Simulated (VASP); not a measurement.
# MgO (Periclase): excitons from the Bethe-Salpeter equation

Aim: the optical spectrum of MgO (Periclase) with the electron-hole interaction. The cell is of the rock-salt type, one of the forms listed for this formula. The start is a cell from a database of measured crystal structures.

Main program and level: VASP 6.6.1; PBE; plane waves and PAW (Mg_GW, O_GW), in the first sound run; inputs show where later runs differ.

Experimental background.

“Electronic structure of alkaline earth and post-transition metal oxides” (2009, arxiv:0908.1581) quotes from earlier work for MgO, rocksalt (bulk crystal): band gap (literature experimental gap) 7.83 eV [Literature value based on experiment; other listed experimental values range from 7.7 to …].

The database entry behind the starting cell differs from later determinations by our own check (about 0.1 % long), so it need not match the best structure at ambient conditions.

## 1. Starting point

It takes space group Fm-3m (No. 225, cubic). The conventional cell has a = 4.217 Å, b = 4.217 Å, c = 4.217 Å, α = 90.00°, β = 90.00°, γ = 90.00°. Nearest to Mg lie 6 O at 2.11 Å. O has 6 Mg at 2.11 Å nearest. Farther neighbours and most contacts between anions are not listed.

Coordinates:

```xyz
2
Lattice="0.0000 2.1085 2.1085 2.1085 0.0000 2.1085 2.1085 2.1085 0.0000" Properties=species:S:1:pos:R:3 pbc="T T T"
Mg    0.0000    0.0000    0.0000
O     2.1085    2.1085    2.1085
```

## 2. Ground state

The orbitals come from a self-consistent PBE run with a tight EDIFF and a narrow smearing. KPOINTS_OPT adds the bands along a path, which shows whether the mesh holds the band edges.

INCAR

```
SYSTEM = MgO
PREC = Accurate
ENCUT = 440
EDIFF = 1E-08
NELM = 100
ISMEAR = 0
SIGMA = 0.01
LREAL = .FALSE.
ALGO = Normal
GGA = PE
NBANDS = 10
LORBIT = 11
LWAVE = .TRUE.
LCHARG = .FALSE.
KPAR = 8
```

POSCAR

```
MgO
1.0
    0.0000000000      2.1085000000      2.1085000000
    2.1085000000      0.0000000000      2.1085000000
    2.1085000000      2.1085000000      0.0000000000
Mg O
1 1
Direct
    0.0000000000      0.0000000000      0.0000000000
    0.5000000000      0.5000000000      0.5000000000
```

KPOINTS

```
Automatic mesh
0
Gamma
8 8 8
0 0 0
```

KPOINTS_OPT

```
Line mode
12
Line-mode
Reciprocal
  0.00000000   0.00000000   0.00000000 GAMMA
  0.50000000   0.00000000   0.50000000 X

  0.50000000   0.00000000   0.50000000 X
  0.50000000   0.25000000   0.75000000 W

  0.50000000   0.25000000   0.75000000 W
  0.37500000   0.37500000   0.75000000 K

  0.37500000   0.37500000   0.75000000 K
  0.00000000   0.00000000   0.00000000 GAMMA

  0.00000000   0.00000000   0.00000000 GAMMA
  0.50000000   0.50000000   0.50000000 L

  0.50000000   0.50000000   0.50000000 L
  0.62500000   0.25000000   0.62500000 U

  0.62500000   0.25000000   0.62500000 U
  0.50000000   0.25000000   0.75000000 W

  0.50000000   0.25000000   0.75000000 W
  0.50000000   0.50000000   0.50000000 L

  0.50000000   0.50000000   0.50000000 L
  0.37500000   0.37500000   0.75000000 K

  0.62500000   0.25000000   0.62500000 U
  0.50000000   0.00000000   0.50000000 X
```

The projector-augmented-wave data sets are Mg_GW and O_GW (PBE family, release 64).

Launch:

```console
> mpirun -np 8 vasp_std
```

Output:

```text
[banner, memory and clock lines left out]
running    8 mpi-ranks, on    1 nodes
 distrk:  each k-point on    1 cores,    8 groups
 distr:  one band on    1 cores,    1 groups

 POSCAR found type information on POSCAR MgO
 POSCAR found :  2 types and       2 ions
|                                                                             |
|           W    W    AA    RRRRR   N    N  II  N    N   GGGG   !!!           |
|           W    W   A  A   R    R  NN   N  II  NN   N  G    G  !!!           |
|           W    W  A    A  R    R  N N  N  II  N N  N  G       !!!           |
|           W WW W  AAAAAA  RRRRR   N  N N  II  N  N N  G  GGG   !            |
|           WW  WW  A    A  R   R   N   NN  II  N   NN  G    G                |
|           W    W  A    A  R    R  N    N  II  N    N   GGGG   !!!           |
|                                                                             |
|     For optimal performance we recommend to set                             |
|       NCORE = 2 up to number-of-cores-per-socket                            |
|     NCORE specifies how many cores store one orbital (NPAR=cpu/NCORE).      |
|     This setting can greatly improve the performance of VASP for DFT.       |
|     The default, NCORE=1 might be grossly inefficient on modern             |
|     multi-core architectures or massively parallel machines. Do your        |
|     Unfortunately you need to use the default for GW and RPA                |
|     calculations (for HF NCORE is supported but not extensively tested      |
|     yet).                                                                   |
|                                                                             |

 LDA part: xc-table for (Slater+PW92), standard interpolation
 POSCAR, INCAR and KPOINTS ok, starting setup
 FFT: planning ... GRIDC
 FFT: planning ... GRID_SOFT
 FFT: planning ... GRID
 WAVECAR not read
 entering main loop
       N       E                     dE             d eps       ncg     rms          rms(c)
DAV:   1     0.319839757487E+02    0.31984E+02   -0.49999E+03   628   0.676E+02
DAV:   2    -0.122092186829E+02   -0.44193E+02   -0.40861E+02   640   0.214E+02
DAV:   3    -0.134701071858E+02   -0.12609E+01   -0.12596E+01   780   0.324E+01
DAV:   4    -0.134749453517E+02   -0.48382E-02   -0.48377E-02   686   0.207E+00
DAV:   5    -0.134749840928E+02   -0.38741E-04   -0.38740E-04   780   0.172E-01    0.712E+00
DAV:   6    -0.119437662876E+02    0.15312E+01   -0.89869E+00   804   0.280E+01    0.234E+00
DAV:   7    -0.119258645855E+02    0.17902E-01   -0.49986E-02   674   0.327E+00    0.136E+00
DAV:   8    -0.119186336995E+02    0.72309E-02   -0.28516E-02   626   0.294E+00    0.170E-01
DAV:   9    -0.119185715696E+02    0.62130E-04   -0.21959E-03   824   0.571E-01    0.772E-02
DAV:  10    -0.119186085847E+02   -0.37015E-04   -0.44764E-04   650   0.244E-01    0.600E-03
DAV:  11    -0.119186088701E+02   -0.28539E-06   -0.48369E-06   678   0.244E-02    0.346E-03
DAV:  12    -0.119186087664E+02    0.10369E-06   -0.34513E-07   668   0.565E-03    0.150E-03
DAV:  13    -0.119186087161E+02    0.50280E-07   -0.17789E-07   782   0.474E-03    0.729E-05
DAV:  14    -0.119186087042E+02    0.11855E-07   -0.78155E-10   372   0.365E-04    0.267E-05
DAV:  15    -0.119186087017E+02    0.25807E-08   -0.20416E-10   376   0.220E-04
   1 F= -.11918609E+02 E0= -.11918609E+02  d E =-.219966E-13
 Start KPOINTS_OPT (optional k-point list driver)
k-point batch [1-29\120]
       N       E                     dE             ncg
DAV:   1     0.559500937528E+03   -0.81665E+04      620
DAV:   2    -0.501780677772E+03   -0.10613E+04      676
DAV:   3    -0.534337232083E+03   -0.32557E+02      748
DAV:   4    -0.534499681063E+03   -0.16245E+00      680
DAV:   5    -0.534501408973E+03   -0.17279E-02      776
DAV:   6    -0.534501430326E+03   -0.21353E-04      726
DAV:   7    -0.534501430577E+03   -0.25008E-06      814
DAV:   8    -0.534501430578E+03   -0.18085E-08      650
[...]
k-point batch [117-120\120]
       N       E                     dE             ncg
DAV:   1     0.856084188824E+04   -0.13613E+04       96
DAV:   2     0.843992134528E+04   -0.12092E+03       94
DAV:   3     0.843695950399E+04   -0.29618E+01       96
DAV:   4     0.843694010540E+04   -0.19399E-01      106
DAV:   5     0.843693992308E+04   -0.18232E-03      108
DAV:   6     0.843693992164E+04   -0.14412E-05      100
DAV:   7     0.843693992162E+04   -0.21670E-07      116
DAV:   8     0.843693992162E+04    0.85493E-10       84
 writing wavefunctions
```

The job ended after 3.2 s (8 MPI ranks of Intel Xeon 6975P-C (Granite Rapids), shared host; peak memory 0.99 GiB; 11 s of CPU time).

The logs omit lines about the potential files and the build; timing stands in the text.

From OUTCAR (step 2):

```text
ion  position               nearest neighbor table
   1  0.000  0.000  0.000-   2 2.11   2 2.11   2 2.11   2 2.11   2 2.11   2 2.11
   2  0.500  0.500  0.500-   1 2.11   1 2.11   1 2.11   1 2.11   1 2.11   1 2.11

  LATTYP: Found a face centered cubic cell.
 ALAT       =     4.2170000000

 Subroutine GETGRP returns: Found 48 space group operations
 (whereof 48 operations were pure point group operations)

The static configuration has the point symmetry O_h .

 Found     29 irreducible k-points:

   k-points           NKPTS =     29   k-points in BZ     NKDIM =     29   number of bands    NBANDS=     10

   dimension x,y,z NGX =    20 NGY =   20 NGZ =   20
   dimension x,y,z NGXF=    40 NGYF=   40 NGZF=   40

   ENCUT  =  440.0 eV  32.34 Ry    5.69 a.u.   5.10  5.10  5.10*2*pi/ulx,y,z

   NELECT =       8.0000    total number of electrons

 k-points in reciprocal lattice and weights: Automatic mesh
   0.00000000  0.00000000  0.00000000       0.002
   0.12500000  0.00000000  0.00000000       0.016
   0.25000000  0.00000000  0.00000000       0.016
   0.37500000  0.00000000  0.00000000       0.016
   0.50000000  0.00000000  0.00000000       0.008
   0.12500000  0.12500000  0.00000000       0.012
   0.25000000  0.12500000  0.00000000       0.047
   0.37500000  0.12500000  0.00000000       0.047
   0.50000000  0.12500000  0.00000000       0.047
[...]
-0.37500000  0.50000000  0.12500000       0.023
  -0.25000000  0.50000000  0.25000000       0.012

 average (electrostatic) potential at core
       1 -35.0746       2 -69.6292

 E-fermi :   3.2038

 k-point     1 :       0.0000    0.0000    0.0000
  band No.  band energies     occupation
      1     -14.0913      2.00000
      2       3.1578      2.00000
      3       3.1578      2.00000
      4       3.1578      2.00000
      5       7.8492      0.00000
      6      18.9458      0.00000
      7      18.9458      0.00000
      8      18.9458      0.00000
      9      22.8513      0.00000
    ...

 k-point     2 :       0.1250    0.0000    0.0000
  band No.  band energies     occupation
      1     -13.9273      2.00000
      2       2.2092      2.00000
      3       3.0588      2.00000
      4       3.0588      2.00000
      5       8.7655      0.00000
      6      17.2645      0.00000
      7      19.2999      0.00000
      8      19.2999      0.00000
      9      23.6010      0.00000
    ...

 k-point     3 :       0.2500    0.0000    0.0000
  band No.  band energies     occupation
      1     -13.5070      2.00000
      2       0.5085      2.00000
      3       2.8225      2.00000
      4       2.8225      2.00000
      5      10.2137      0.00000
      6      15.7125      0.00000
      7      19.7661      0.00000
      8      19.7661      0.00000
      9      23.2194      0.00000
    ...

  Total       -0.0348198     -0.0348198     -0.0348198      0.0000000     -0.0000000      0.0000000
  in kB       -2.9756773     -2.9756773     -2.9756773      0.0000000     -0.0000000      0.0000000
  external PRESSURE =      -2.9756773 kB  Pullay stress =       0.0000000 kB

  energy-cutoff  :      440.00
  volume of cell :       18.75
      direct lattice vectors                 reciprocal lattice vectors
     0.000000000  2.108500000  2.108500000    -0.237135404  0.237135404  0.237135404
     2.108500000  0.000000000  2.108500000     0.237135404 -0.237135404  0.237135404
     2.108500000  2.108500000  0.000000000     0.237135404  0.237135404 -0.237135404

 POSITION                                       TOTAL-FORCE (eV/Angst)
 -----------------------------------------------------------------------------------
      0.00000      0.00000      0.00000         0.000000      0.000000      0.000000
      2.10850      2.10850      2.10850        -0.000000     -0.000000     -0.000000
 -----------------------------------------------------------------------------------
    total drift:                                0.000000      0.000000      0.000000

  FREE ENERGIE OF THE ION-ELECTRON SYSTEM (eV)
  ---------------------------------------------------
  free  energy   TOTEN  =       -11.9186087017 eV

  energy  without entropy=      -11.9186087017  energy(sigma->0) =      -11.91860870

 total charge
# of ion       s       p       d       tot
------------------------------------------
    1        0.145   0.178   0.079   0.402
    2        1.521   3.516   0.000   5.038
--------------------------------------------------
tot          1.667   3.695   0.079   5.440

[... 3 further parts left out ...]
```

This step gave:

| Item | Value |
| --- | --- |
| free energy (TOTEN) | -11.92 eV |
| Fermi energy | 3.204 eV |
| pressure | -0.2976 GPa |
| least gap on mesh and path | 4.691 eV |
| least direct gap on mesh and path | 4.691 eV |

The highest empty bands on the path are converged less tightly, to about 0.1 eV. Electronic bands along the path, in eV, zero at the valence-band top; v1 is the highest filled band, c1 the lowest empty one:

```csv
point,v3,v2,v1,c1,c2
Γ,0.00,0.00,0.00,4.69,15.79
0.55 of the way,-2.87,-0.82,-0.82,8.40,10.81
X,-4.07,-1.34,-1.34,9.12,9.93
0.55 of the way,-3.71,-1.98,-1.59,10.14,10.96
W,-2.94,-2.94,-1.76,11.63,11.63
0.45 of the way,-3.31,-2.69,-1.49,10.74,11.89
K,-3.48,-2.70,-1.14,10.08,11.73
0.45 of the way,-3.14,-1.39,-0.46,8.51,11.86
Γ,0.00,0.00,0.00,4.69,15.79
0.55 of the way,-2.95,-0.38,-0.38,7.26,12.42
L,-4.60,-0.65,-0.65,7.88,12.56
0.45 of the way,-4.21,-1.57,-0.81,9.06,12.31
U,-3.48,-2.70,-1.14,10.08,11.73
0.45 of the way,-3.36,-2.69,-1.40,10.56,11.84
W,-2.94,-2.94,-1.76,11.63,11.63
0.45 of the way,-3.88,-2.08,-1.05,9.90,12.10
L,-4.60,-0.65,-0.65,7.88,12.56
0.45 of the way,-4.21,-1.57,-0.81,9.06,12.31
K,-3.48,-2.70,-1.14,10.08,11.73
jump to U,-3.48,-2.70,-1.14,10.08,11.73
0.45 of the way,-3.89,-1.87,-1.28,9.56,10.55
X,-4.07,-1.34,-1.34,9.12,9.93
```

Of the projections kept (Mg, O), the largest for each band there; the rest of the weight can lie on other orbitals:

| point | v3 | v2 | v1 | c1 | c2 |
| --- | --- | --- | --- | --- | --- |
| Γ | O 0.98 | O 0.98 | O 0.98 | O 0.54 | Mg 1.00 |
| X | O 0.84 | O 0.93 | O 0.93 | Mg 1.00 | Mg 0.89 |
| W | O 0.87 | O 0.87 | O 0.89 | O 0.68 | O 0.68 |
| K | O 0.86 | O 0.86 | O 0.94 | Mg 0.68 | Mg 0.67 |
| Γ | O 0.98 | O 0.98 | O 0.98 | O 0.54 | Mg 1.00 |
| L | O 0.79 | O 0.96 | O 0.96 | Mg 0.60 | O 0.72 |

The electronic bands as a text plot (rows in eV, shown from -4.6 to 9.7 only):

```
    9.4 |      ++ ++        +                        +     +   ++
    8.8 |     +  +                          +         +   +
    8.2 |    +               +             +           + +
    7.6 |                     +        ++++             +
    7.0 |   +                         +
    6.4 |                      +     +
    5.9 |  +                        +
    5.3 | +                     +  +
    4.7 |+                       ++
    4.1 |
    3.5 |
    2.9 |
    2.3 |
    1.7 |
    1.1 |
    0.5 |
   -0.1 |***                  *********
   -0.7 | * ***           ***** *  *   *******       ********
   -1.3 |  *   *****   ***   * *    *      ** ***  ** *   *  ****
   -1.9 |   *      ****     *        *       *   **  *     *   *
   -2.5 |            * *****  *               **** **       ***
   -3.1 |    **      ***     *        *         ****
   -3.7 |      **  **   *****          *     ***    *       ****
   -4.3 |        **                     *****        *******    *
         Γ       X    W  K        Γ      L     U  W     L   K|U X
```

The cell has a gap of 4.69 eV on mesh and path.

## 3. Empty bands

The next step needs empty bands that the ground-state run didn't converge, so the Hamiltonian is diagonalised exactly for NBANDS bands, in a single step. LOPTICS writes the k-derivatives of the orbitals (WAVEDER), which give the long-wavelength limit of the screening.

INCAR

```
SYSTEM = MgO
PREC = Accurate
ENCUT = 440
ISMEAR = 0
SIGMA = 0.01
LREAL = .FALSE.
GGA = PE
NBANDS = 48
ALGO = Exact
NELM = 1
LWAVE = .TRUE.
LCHARG = .FALSE.
LOPTICS = .TRUE.
NEDOS = 1000
CSHIFT = 0.1
```

POSCAR is that of step 2.

KPOINTS is that of step 2.

Launch:

```console
> mpirun -np 8 vasp_std
```

Output:

```text
[banner, memory and clock lines left out]
running    8 mpi-ranks, on    1 nodes
 distrk:  each k-point on    8 cores,    1 groups
 distr:  one band on    1 cores,    8 groups

 POSCAR found type information on POSCAR MgO
 POSCAR found :  2 types and       2 ions
 [... a notice as in an earlier step ...]

 LDA part: xc-table for (Slater+PW92), standard interpolation
 found WAVECAR, reading the header
  number of bands has changed, file:    10 present:    48
  trying to continue reading WAVECAR, but it might fail
 POSCAR, INCAR and KPOINTS ok, starting setup
 FFT: planning ... GRIDC
 FFT: planning ... GRID_SOFT
 FFT: planning ... GRID
 reading WAVECAR
 random initialization beyond band           10
 the WAVECAR file was read successfully
 initial charge from wavefunction
 entering main loop
       N       E                     dE             d eps       ncg     rms          rms(c)
DIA:   1    -0.119186087006E+02   -0.11919E+02    0.00000E+00     0   0.000E+00
   1 F= -.11918609E+02 E0= -.11918609E+02  d E =-.613151E-52
 writing wavefunctions
 optical routines
 imaginary and real dielectric function
 recalculating local potential from charge density
 direction            1
 direction            2
 direction            3
```

Wall time 3 s (8 MPI ranks); peak memory 0.93 GiB.

Parts of OUTCAR (step 3):

```text
The static configuration has the point symmetry O_h .

 Found     29 irreducible k-points:

   k-points           NKPTS =     29   k-points in BZ     NKDIM =     29   number of bands    NBANDS=     48

   NELECT =       8.0000    total number of electrons

 E-fermi :   3.2627

 k-point     4 :       0.3750    0.0000    0.0000
  band No.  band energies     occupation
      1     -13.0334      2.00000
      2      -0.8966      2.00000
      3       2.6005      2.00000
      4       2.6005      2.00000
      5      10.9352      0.00000
      6      15.5017      0.00000
      7      19.5640      0.00000
      8      19.5640      0.00000
      9      24.2607      0.00000
    ...

  Total       -0.0348931     -0.0348931     -0.0348931     -0.0000000      0.0000000      0.0000000
  in kB       -2.9819410     -2.9819410     -2.9819410     -0.0000000      0.0000000      0.0000000
  external PRESSURE =      -2.9819410 kB  Pullay stress =       0.0000000 kB

 POSITION                                       TOTAL-FORCE (eV/Angst)
 -----------------------------------------------------------------------------------
      0.00000      0.00000      0.00000         0.000000      0.000000     -0.000000
      2.10850      2.10850      2.10850        -0.000000     -0.000000      0.000000
 -----------------------------------------------------------------------------------
    total drift:                                0.000000      0.000000      0.000000

  FREE ENERGIE OF THE ION-ELECTRON SYSTEM (eV)
  ---------------------------------------------------
  free  energy   TOTEN  =       -11.9186087006 eV

  energy  without entropy=      -11.9186087006  energy(sigma->0) =      -11.91860870

 plasma frequency squared (from intraband transitions) (eV^2)
  --------------------------------------------------------------------------------------
       0.000      -0.000      -0.000
      -0.000       0.000       0.000
      -0.000       0.000       0.000

[... 13 parts as in an earlier step ...]
```

The gap is read on the k-mesh alone, so it is an upper bound where the band edges lie off the mesh.

Numbers from this step:

```
gap on the k-mesh              : 4.691 eV
least direct gap on the k-mesh : 4.691 eV
```

WAVECAR now holds 48 bands for 8 electrons. Its independent-particle dielectric tensor has xx, yy, zz = 3.2, 3.2, 3.2 on this mesh, which isn't tested for convergence in mesh or bands and lacks local fields.

(Continued in part 2 of 4.)

[Lines on the potential files, build, host, timing and source positions are cut from VASP's logs without a mark.]

[Logs are printed without paths, hosts, clocks, repeated set-up lines and the standing remarks that a program may print on its own settings, such as how far it seeks lower states.]

[Hosts, paths, dates, database ids (printed as entryN), source tags and the programs' standing remarks are cut or masked in the printed files.]

[Pressures printed for these runs are not shown converged in the cutoff: they can be off by several GPa and have the wrong sign.]

[In band tables of VASP the shares of atoms and orbitals are scaled to a sum of 1 inside the atoms' spheres.]
